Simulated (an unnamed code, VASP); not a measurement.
# Cross-check of Ga6Si5N6O10 (amorphous SiO2 against GaN(10-10), 9.0 A) between VASP and the unnamed code

One calculation is typed for both programs; each brings its own data sets. How far apart do they land? Of the first pair: The structure shown is the start of the unnamed-code relaxation below; VASP solves that cell, so the two are compared at the walk's first step.

Calculated with the unnamed code; plane waves, with VASP 6.6.1 beside it; PBE.

### Step 1. Starting point

The cell holds 108 atoms: 24 Ga, 24 N, 20 Si and 40 O. Its edges and angles: a = 10.460 Å, b = 9.630 Å, c = 14.561 Å, α = 90.0°, β = 90.0°, γ = 90.0°. It derives from GaN (4 planes of wurtzite GaN(10-10)). A slab of 4 planes of wurtzite GaN(10-10) (starting lattice constant a = 3.21 A, c = 5.23 A), 10.46 x 9.63 A in plane. 60 atoms (20 Si, 40 O) packed at random between the slab and its periodic image at 2.2 g/cm^3 (a layer of 9.0 A) and pushed apart as soft spheres. Langevin MD at fixed cell with the MACE-MP-0b2 small potential (Batatia et al., arXiv:2401.00096), steps of 1.5 fs: 0.63 ps at 3200 K with the crystal held, 3200 to 1000 K in 1.8 ps with the crystal held, 1000 to 300 K in 0.9 ps with its inner planes held; soft walls kept the melt out of the crystal while it was held. Then all atoms and the cell's height relaxed. The structure's axis is c.

### Step 2. The unnamed code: relaxation, PBE

The unnamed code runs on its default PAW (the set named soft_2) files.

The two programs are compared at the cell with which this relaxation starts, whose forces are those of its first step.

The input, input.yaml:

```yaml
crystal:
  lattice:
    - [10.46, 0.0, 0.0]
    - [0.0, 9.63, 0.0]
    - [0.0, 0.0, 14.56134]
  atoms:
    - { symbol: Ga, position: [0.99441, 0.00375, 0.31818] }
    - { symbol: "N", position: [0.06524, 0.00326, 0.08275] }
    - { symbol: Ga, position: [0.23762, 0.00097, 0.05961] }
    - { symbol: "N", position: [0.32726, 0.04698, 0.33639] }
    - { symbol: Ga, position: [0.98542, 0.15845, 0.124] }
    - { symbol: "N", position: [0.05819, 0.17206, 0.25282] }
    - { symbol: Ga, position: [0.2409, 0.16694, 0.24069] }
    - { symbol: "N", position: [0.31223, 0.17339, 0.11855] }
    - { symbol: Ga, position: [0.97941, 0.33528, 0.30267] }
    - { symbol: "N", position: [0.06399, 0.33886, 0.07368] }
    - { symbol: Ga, position: [0.24577, 0.34477, 0.08188] }
    - { symbol: "N", position: [0.32145, 0.31966, 0.30998] }
    - { symbol: Ga, position: [0.99449, 0.51498, 0.1277] }
    - { symbol: "N", position: [0.06568, 0.50081, 0.25907] }
    - { symbol: Ga, position: [0.25211, 0.50063, 0.27192] }
    - { symbol: "N", position: [0.31401, 0.50628, 0.13474] }
    - { symbol: Ga, position: [0.00098, 0.67402, 0.30009] }
    - { symbol: "N", position: [0.06898, 0.6646, 0.06944] }
    - { symbol: Ga, position: [0.23835, 0.68154, 0.09753] }
    - { symbol: "N", position: [0.32582, 0.6661, 0.32748] }
    - { symbol: Ga, position: [0.99314, 0.84024, 0.0336] }
    - { symbol: "N", position: [0.08516, 0.83716, 0.28997] }
    - { symbol: Ga, position: [0.25027, 0.84539, 0.33054] }
    - { symbol: "N", position: [0.32194, 0.84613, 0.11844] }
    - { symbol: Ga, position: [0.49593, 0.01046, 0.29045] }
    - { symbol: "N", position: [0.55158, 0.00499, 0.02605] }
    - { symbol: Ga, position: [0.7438, 0.00571, 0.01976] }
    - { symbol: "N", position: [0.82185, 0.00853, 0.28338] }
    - { symbol: Ga, position: [0.499, 0.17477, 0.09472] }
    - { symbol: "N", position: [0.56225, 0.16453, 0.22545] }
    - { symbol: Ga, position: [0.74927, 0.1622, 0.223] }
    - { symbol: "N", position: [0.80557, 0.16654, 0.09121] }
    - { symbol: Ga, position: [0.50588, 0.33358, 0.28373] }
    - { symbol: "N", position: [0.56926, 0.34304, 0.04931] }
    - { symbol: Ga, position: [0.7531, 0.34286, 0.04088] }
    - { symbol: "N", position: [0.80645, 0.33006, 0.27504] }
    - { symbol: Ga, position: [0.49864, 0.49918, 0.10983] }
    - { symbol: "N", position: [0.56411, 0.50992, 0.23677] }
    - { symbol: Ga, position: [0.75013, 0.50533, 0.23952] }
    - { symbol: "N", position: [0.80955, 0.5101, 0.10991] }
    - { symbol: Ga, position: [0.49714, 0.66843, 0.29928] }
    - { symbol: "N", position: [0.55394, 0.66789, 0.04562] }
    - { symbol: Ga, position: [0.74068, 0.66967, 0.05296] }
    - { symbol: "N", position: [0.81918, 0.66631, 0.31622] }
    - { symbol: Ga, position: [0.49972, 0.84396, 0.1071] }
    - { symbol: "N", position: [0.56319, 0.83798, 0.2449] }
    - { symbol: Ga, position: [0.74071, 0.84358, 0.28998] }
    - { symbol: "N", position: [0.81503, 0.8374, 0.0652] }
    - { symbol: Si, position: [0.39527, 0.9998, 0.56056] }
    - { symbol: Si, position: [0.85713, 0.36706, 0.51172] }
    - { symbol: Si, position: [0.19804, 0.6421, 0.70204] }
    - { symbol: Si, position: [0.19506, 0.0781, 0.6744] }
    - { symbol: Si, position: [0.32658, 0.20706, 0.41081] }
    - { symbol: Si, position: [0.48007, 0.62114, 0.62598] }
    - { symbol: Si, position: [0.58033, 0.42008, 0.48572] }
    - { symbol: Si, position: [0.44494, 0.20083, 0.76359] }
    - { symbol: Si, position: [0.51138, 0.66252, 0.93003] }
    - { symbol: Si, position: [0.04093, 0.35926, 0.96029] }
    - { symbol: Si, position: [0.68204, 0.64531, 0.77358] }
    - { symbol: Si, position: [0.45754, 0.98455, 0.92378] }
    - { symbol: Si, position: [0.78378, 0.63647, 0.43751] }
    - { symbol: Si, position: [0.07941, 0.88231, 0.81501] }
    - { symbol: Si, position: [0.90933, 0.58589, 0.63366] }
    - { symbol: Si, position: [0.62891, 0.07425, 0.65489] }
    - { symbol: Si, position: [0.06533, 0.14881, 0.49625] }
    - { symbol: Si, position: [0.30532, 0.44962, 0.85247] }
    - { symbol: Si, position: [0.61385, 0.86668, 0.51486] }
    - { symbol: Si, position: [0.79442, 0.93703, 0.798] }
    - { symbol: O, position: [0.68958, 0.8129, 0.77901] }
    - { symbol: O, position: [0.25769, 0.95627, 0.60589] }
    - { symbol: O, position: [0.91851, 0.41988, 0.60782] }
    - { symbol: O, position: [0.56543, 0.22438, 0.69004] }
    - { symbol: O, position: [0.13162, 0.02858, 0.76963] }
    - { symbol: O, position: [0.55062, 0.58881, 0.72379] }
    - { symbol: O, position: [0.50416, 0.31783, 0.4148] }
    - { symbol: O, position: [0.70424, 0.3387, 0.5285] }
    - { symbol: O, position: [0.38364, 0.15185, 0.51217] }
    - { symbol: O, position: [0.47502, 0.8188, 0.89699] }
    - { symbol: O, position: [0.18793, 0.38312, 0.92045] }
    - { symbol: O, position: [0.78952, 0.00501, 0.89836] }
    - { symbol: O, position: [0.57789, 0.73613, 0.58254] }
    - { symbol: O, position: [0.75141, 0.05217, 0.72073] }
    - { symbol: O, position: [0.93355, 0.86835, 0.77319] }
    - { symbol: O, position: [0.49515, 0.07848, 0.83331] }
    - { symbol: O, position: [0.31167, 0.18097, 0.70548] }
    - { symbol: O, position: [0.31399, 0.03134, 0.94807] }
    - { symbol: O, position: [0.05151, 0.00393, 0.44228] }
    - { symbol: O, position: [0.48167, 0.48093, 0.56231] }
    - { symbol: O, position: [0.81435, 0.591, 0.72497] }
    - { symbol: O, position: [0.63754, 0.5562, 0.42909] }
    - { symbol: O, position: [0.079, 0.86547, 0.92338] }
    - { symbol: O, position: [0.06023, 0.62979, 0.64854] }
    - { symbol: O, position: [0.08791, 0.15074, 0.60785] }
    - { symbol: O, position: [0.89722, 0.36979, 0.9308] }
    - { symbol: O, position: [0.70967, 0.80818, 0.43479] }
    - { symbol: O, position: [0.84055, 0.67036, 0.54708] }
    - { symbol: O, position: [0.41245, 0.33506, 0.82835] }
    - { symbol: O, position: [0.1806, 0.76782, 0.77362] }
    - { symbol: O, position: [0.32917, 0.66336, 0.63973] }
    - { symbol: O, position: [0.49146, 0.98494, 0.65048] }
    - { symbol: O, position: [0.68109, 0.01242, 0.55365] }
    - { symbol: O, position: [0.2276, 0.50199, 0.76326] }
    - { symbol: O, position: [0.38099, 0.56609, 0.91447] }
    - { symbol: O, position: [0.17715, 0.24246, 0.44362] }
    - { symbol: O, position: [0.64603, 0.59978, 0.88214] }
    - { symbol: O, position: [0.93053, 0.23129, 0.47329] }
    - { symbol: O, position: [0.87775, 0.48634, 0.43179] }
    - { symbol: O, position: [0.4661, 0.90587, 0.47773] }
kpoints:
  mp_grid: { grid: [1, 1, 1] }
hamiltonian:
  xc: pbe
scf:
  occupations: { method: fermi_dirac, width: 0.025 }
output:
  forces: true
relax:
  f_tol: 0.08
  max_steps: 90
  cell: { fix: [a, b, alpha, beta, gamma] }
```

On the command line:

```bash
$ dft run input.yaml --threads 4 --pin off --max-ram 8192MiB --backend cpu --events-out ev --progress --plain --runs-dir out
```

Numbers of over 12 decimals in the logs are rounded to 6 here.

The log of the run:

```text
Engine: dft, x86_64-unknown-linux-gnu
Pseudopotentials: kind: paw
Pseudopotential: Ga, paw, valence charge 13, recommended cutoff 420 eV (normal), Ga.paw
Pseudopotential: N, paw, valence charge 5, recommended cutoff 420 eV (normal), N.paw
Pseudopotential: Si, paw, valence charge 4, recommended cutoff 420 eV (normal), Si.paw
Pseudopotential: O, paw, valence charge 6, recommended cutoff 420 eV (normal), O.paw
Functional definition: PBE
  parameter kappa = 0.804
  parameter beta = 0.066725
  exchange = pbe_x(kappa = kappa, mu = beta*pi^2/3)
  correlation = pbe_c(beta = beta)
Crystal: 108 atoms, lattice volume = 1466.761 Å³
Basis set: ecut = 420 eV, 28603 PW (Γ), exchange–correlation on 144×144×200 points (8 copies of the dense FFT grid, shifted against one another)
Bands: 484, of which v1, the nominal top of the filled ones, is band 376 counted from 1 (375 counted from 0)
Symmetry: 1 space group operations
Space group: P1 (ITA 1), of the structure as read, at distance tolerance 1.1e-4 Å
k-points: 1
Non-local potential: Ga, projectors of the file, l = 0: 2, l = 1: 2, l = 2: 3, l = 3: 1
Non-local potential: N, projectors of the file, l = 0: 2, l = 1: 2, l = 2: 1
Non-local potential: Si, projectors of the file, l = 0: 2, l = 1: 2, l = 2: 2
Non-local potential: O, projectors of the file, l = 0: 2, l = 1: 2, l = 2: 1
PAW form: soft (Blöchl's): semilocal exchange-correlation on the pseudo side does not see the compensation charge
PAW one-centre angular grid: Ga, 590 points (default); XC on 64 Gauss nodes
PAW one-centre angular grid: N, 110 points (default); XC on 64 Gauss nodes
PAW one-centre angular grid: Si, 110 points (default); XC on 64 Gauss nodes
PAW one-centre angular grid: O, 110 points (default); XC on 64 Gauss nodes
Initial density: superposition of atomic densities (neutral atoms: chi_scale 0, normalization atom), corrected by the library's trained network
Initial wavefunctions: pseudopotential atomic-orbital guess
Functional: x = pbe(κ = 0.804, μ = 0.219515), c = pbe(β = 0.066725)
SCF iter   1: F=—  HF=-135483.100106 eV  |F-HF|=—  |Δ(HF+E_count)|=         —  Δρ=4.30e-3  dr2=4.67e-1  ethr=1.77e-3  ⟨swp⟩=5.0  Hψ=1945  notcnv=0  defer=89
preconditioner: auto → Resta (q_TF=auto, 2.441 Å⁻¹)  ε∞=3.7  [insulator: Δε(μ)=0.976 eV  Ē_g=16.072 eV  σ=0.025 eV  W_gap=1.00  n_scr=352 (ndim 8)  ℏωp=26.6 eV  f_vac=0.163  D(μ)=0.00/eV (n_scr^D=0)  ε∞_Penn≈3.7]
SCF iter   2: F=—  HF=-135483.022021 eV  |F-HF|=—  |Δ(HF+E_count)|=   7.81e-2  Δρ=2.35e-3  dr2=8.29e-2  ethr=6.21e-5  ⟨swp⟩=2.0  Hψ=861  notcnv=0  defer=102
SCF iter   3: F=—  HF=-135483.009366 eV  |F-HF|=—  |Δ(HF+E_count)|=   1.27e-2  Δρ=1.01e-3  dr2=2.77e-2  ethr=1.10e-5  ⟨swp⟩=2.0  Hψ=687  notcnv=0  defer=102
SCF iter   4: F=—  HF=-135483.004667 eV  |F-HF|=—  |Δ(HF+E_count)|=   4.70e-3  Δρ=3.72e-4  dr2=2.82e-3  ethr=3.68e-6  ⟨swp⟩=2.0  Hψ=683  notcnv=0  defer=102
SCF iter   5: F=—  HF=-135483.004525 eV  |F-HF|=—  |Δ(HF+E_count)|=   1.41e-4  Δρ=2.09e-4  dr2=7.34e-4  ethr=3.75e-7  ⟨swp⟩=2.0  Hψ=894  notcnv=0  defer=102
SCF iter   6: F=—  HF=-135483.004493 eV  |F-HF|=—  |Δ(HF+E_count)|=   3.26e-5  Δρ=6.11e-5  dr2=7.56e-5  ethr=9.75e-8  ⟨swp⟩=2.0  Hψ=758  notcnv=0  defer=102
SCF iter   7: F=—  HF=-135483.004626 eV  |F-HF|=—  |Δ(HF+E_count)|=   1.34e-4  Δρ=3.60e-5  dr2=2.28e-5  ethr=1.01e-8  ⟨swp⟩=2.0  Hψ=719  notcnv=0  defer=102
SCF iter   8: F=—  HF=-135483.004628 eV  |F-HF|=—  |Δ(HF+E_count)|=   2.04e-6  Δρ=1.39e-5  dr2=3.97e-6  ethr=3.04e-9  ⟨swp⟩=2.0  Hψ=707  notcnv=0  defer=102
SCF iter   9: F=—  HF=-135483.004629 eV  |F-HF|=—  |Δ(HF+E_count)|=   8.65e-7  Δρ=6.35e-6  dr2=7.40e-7  ethr=5.28e-10  ⟨swp⟩=2.0  Hψ=719  notcnv=0  defer=102
SCF iter  10: F=—  HF=-135483.004629 eV  |F-HF|=—  |Δ(HF+E_count)|=   1.22e-7  Δρ=2.89e-6  dr2=1.45e-7  ethr=9.84e-11  ⟨swp⟩=2.0  Hψ=758  notcnv=0  defer=102
SCF iter  11: F=-135483.004629 eV  HF=-135483.004629 eV  |F-HF|=6.98e-10  |Δ(HF+E_count)|=   3.95e-8  Δρ=1.11e-6  dr2=2.43e-8  ethr=1.33e-11  ⟨swp⟩=4.0  Hψ=1239  notcnv=0
SCF 1 converged in 11 iterations: F = -135483.004629 eV  dr2 = 2.43e-8
  greatest PAW one-centre occupation: 0.996 electrons in one spin orbital (limit 2), on the Ga atom at site 4 (counted from 0), in its partial waves of l = 2
relax step   1: F+E_penalty+E_count = -135483.00462914 eV  Δ(F+E_penalty+E_count) = +0.000e0 eV  max|allowed force component| = 1.017e0 eV/Å  Δτ_max = 0.0000 Å  P = +0.874 GPa  Ω = 1466.761 Å³  fix = [a, b, alpha, beta, gamma]  reactions: a +0.145, b +1.720 GPa; alpha +0.264, beta -0.015, gamma +0.341 GPa/rad  (11 SCF iters, dr2 threshold 1.00e-7 eV, accepted)
Crystal: 108 atoms, lattice volume = 1472.554 Å³
Basis set: ecut = 420 eV, 28787 PW (Γ), exchange–correlation on 144×144×200 points (8 copies of the dense FFT grid, shifted against one another)
Initial density: handed on by an earlier stage of this run
[...]
- { symbol: N, position: [0.077322, -0.013881, 0.076449] }
    - { symbol: Ga, position: [0.249658, -0.00420724, 0.055171] }
    - { symbol: N, position: [0.330665, 0.040061, 0.334133] }
    - { symbol: Ga, position: [0.999039, 0.147387, 0.113920] }
    - { symbol: N, position: [0.063868, 0.160934, 0.248199] }
    - { symbol: Ga, position: [0.246155, 0.159383, 0.238467] }
    - { symbol: N, position: [0.325051, 0.165252, 0.116462] }
    - { symbol: Ga, position: [0.987818, 0.323791, 0.298969] }
    - { symbol: N, position: [0.068383, 0.341550, 0.082100] }
    - { symbol: Ga, position: [0.249989, 0.336364, 0.086220] }
    - { symbol: N, position: [0.323088, 0.317003, 0.302913] }
    - { symbol: Ga, position: [1.001095, 0.512524, 0.144821] }
    - { symbol: N, position: [0.071440, 0.503142, 0.268374] }
    - { symbol: Ga, position: [0.259957, 0.503761, 0.272816] }
    - { symbol: N, position: [0.324077, 0.501254, 0.135003] }
    - { symbol: Ga, position: [-0.000807806, 0.670206, 0.316160] }
    - { symbol: N, position: [0.076092, 0.620655, 0.041033] }
    - { symbol: Ga, position: [0.248364, 0.665037, 0.080420] }
    - { symbol: N, position: [0.329776, 0.666795, 0.332427] }
    - { symbol: Ga, position: [1.004241, 0.831174, 0.018608] }
    - { symbol: N, position: [0.083478, 0.832127, 0.305352] }
    - { symbol: Ga, position: [0.252885, 0.844961, 0.336781] }
    - { symbol: N, position: [0.328184, 0.830272, 0.104410] }
    - { symbol: Ga, position: [0.493268, 0.00938171, 0.279525] }
    - { symbol: N, position: [0.560216, 0.00625239, 0.026881] }
    - { symbol: Ga, position: [0.753378, 0.00724756, 0.011367] }
    - { symbol: N, position: [0.823699, 0.00676798, 0.291701] }
    - { symbol: Ga, position: [0.514555, 0.177440, 0.094376] }
    - { symbol: N, position: [0.572081, 0.164632, 0.226970] }
    - { symbol: Ga, position: [0.760402, 0.158923, 0.224767] }
    - { symbol: N, position: [0.816259, 0.162395, 0.090542] }
    - { symbol: Ga, position: [0.506428, 0.331233, 0.282815] }
    - { symbol: N, position: [0.587139, 0.344664, 0.050907] }
    - { symbol: Ga, position: [0.772821, 0.349442, 0.047018] }
    - { symbol: N, position: [0.813955, 0.325922, 0.281750] }
    - { symbol: Ga, position: [0.511108, 0.496110, 0.110039] }
    - { symbol: N, position: [0.568059, 0.507571, 0.240525] }
    - { symbol: Ga, position: [0.752660, 0.500495, 0.250025] }
    - { symbol: N, position: [0.818075, 0.519079, 0.125439] }
    - { symbol: Ga, position: [0.493382, 0.670110, 0.290332] }
    - { symbol: N, position: [0.567397, 0.665819, 0.046006] }
    - { symbol: Ga, position: [0.754156, 0.668633, 0.055800] }
    - { symbol: N, position: [0.815979, 0.665505, 0.324921] }
    - { symbol: Ga, position: [0.507293, 0.839916, 0.102357] }
    - { symbol: N, position: [0.567573, 0.837607, 0.240336] }
    - { symbol: Ga, position: [0.739640, 0.844440, 0.297184] }
    - { symbol: N, position: [0.827871, 0.833484, 0.040349] }
    - { symbol: Si, position: [0.380280, 0.995861, 0.564152] }
    - { symbol: Si, position: [0.850050, 0.360378, 0.511708] }
    - { symbol: Si, position: [0.189758, 0.640720, 0.697102] }
    - { symbol: Si, position: [0.186335, 0.087880, 0.677105] }
    - { symbol: Si, position: [0.332532, 0.215941, 0.411655] }
    - { symbol: Si, position: [0.472046, 0.609965, 0.627440] }
    - { symbol: Si, position: [0.575382, 0.406805, 0.489732] }
    - { symbol: Si, position: [0.440659, 0.205760, 0.767589] }
    - { symbol: Si, position: [0.520461, 0.666854, 0.931307] }
    - { symbol: Si, position: [0.049855, 0.449360, 0.984575] }
    - { symbol: Si, position: [0.673771, 0.651186, 0.770686] }
    - { symbol: Si, position: [0.465346, 0.989542, 0.924011] }
    - { symbol: Si, position: [0.771628, 0.631106, 0.443473] }
    - { symbol: Si, position: [0.068708, 0.883871, 0.802519] }
    - { symbol: Si, position: [0.897670, 0.581607, 0.633510] }
    - { symbol: Si, position: [0.614870, 0.072264, 0.652025] }
    - { symbol: Si, position: [0.076629, 0.163802, 0.496275] }
    - { symbol: Si, position: [0.303760, 0.462124, 0.857870] }
    - { symbol: Si, position: [0.593313, 0.857564, 0.517141] }
    - { symbol: Si, position: [0.784585, 0.943611, 0.790585] }
    - { symbol: O, position: [0.679055, 0.818977, 0.772456] }
    - { symbol: O, position: [0.242355, 0.962094, 0.609612] }
    - { symbol: O, position: [0.894142, 0.414802, 0.611014] }
    - { symbol: O, position: [0.554117, 0.223132, 0.688501] }
    - { symbol: O, position: [0.111138, 0.039516, 0.767325] }
    - { symbol: O, position: [0.539828, 0.589414, 0.726519] }
    - { symbol: O, position: [0.490600, 0.311417, 0.417882] }
    - { symbol: O, position: [0.698721, 0.314353, 0.520790] }
    - { symbol: O, position: [0.375746, 0.143960, 0.511375] }
    - { symbol: O, position: [0.485907, 0.823658, 0.898878] }
    - { symbol: O, position: [0.188998, 0.409580, 0.929886] }
    - { symbol: O, position: [0.781207, 0.021596, 0.886709] }
    - { symbol: O, position: [0.568377, 0.726511, 0.584764] }
    - { symbol: O, position: [0.743664, 0.054174, 0.710842] }
    - { symbol: O, position: [0.921334, 0.869892, 0.765496] }
    - { symbol: O, position: [0.502774, 0.087547, 0.835846] }
    - { symbol: O, position: [0.305912, 0.180570, 0.713739] }
    - { symbol: O, position: [0.319446, 0.030457, 0.942162] }
    - { symbol: O, position: [0.069164, 0.017377, 0.444836] }
    - { symbol: O, position: [0.482583, 0.464590, 0.569578] }
    - { symbol: O, position: [0.805812, 0.594873, 0.724241] }
    - { symbol: O, position: [0.630716, 0.543575, 0.435975] }
    - { symbol: O, position: [0.080378, 0.841408, 0.906116] }
    - { symbol: O, position: [0.051814, 0.612405, 0.646471] }
[...]
- { symbol: O, position: [0.659667, 0.00545113, 0.550667] }
    - { symbol: O, position: [0.224475, 0.518936, 0.771171] }
    - { symbol: O, position: [0.386538, 0.576337, 0.918249] }
    - { symbol: O, position: [0.185268, 0.262651, 0.443848] }
    - { symbol: O, position: [0.647304, 0.604895, 0.877996] }
    - { symbol: O, position: [0.938757, 0.237683, 0.472450] }
    - { symbol: O, position: [0.869942, 0.486973, 0.439399] }
    - { symbol: O, position: [0.442902, 0.891101, 0.485646] }
```

The job ended after 3.2 min (4 threads of Intel Xeon Platinum 8488C (Sapphire Rapids), shared host; peak memory 2.3 GiB).

(Continued in part 2 of 2.)

[Lines on the potential files, build, host, timing and source positions are cut from VASP's logs without a mark.]

[Logs are printed without paths, hosts, clocks, repeated set-up lines and the standing remarks that a program may print on its own settings, such as how far it seeks lower states.]

[Hosts, paths, dates, database ids (printed as entryN), source tags and the programs' standing remarks are cut or masked in the printed files.]

[VASP runs that did not converge can be left out without a line of their own.]
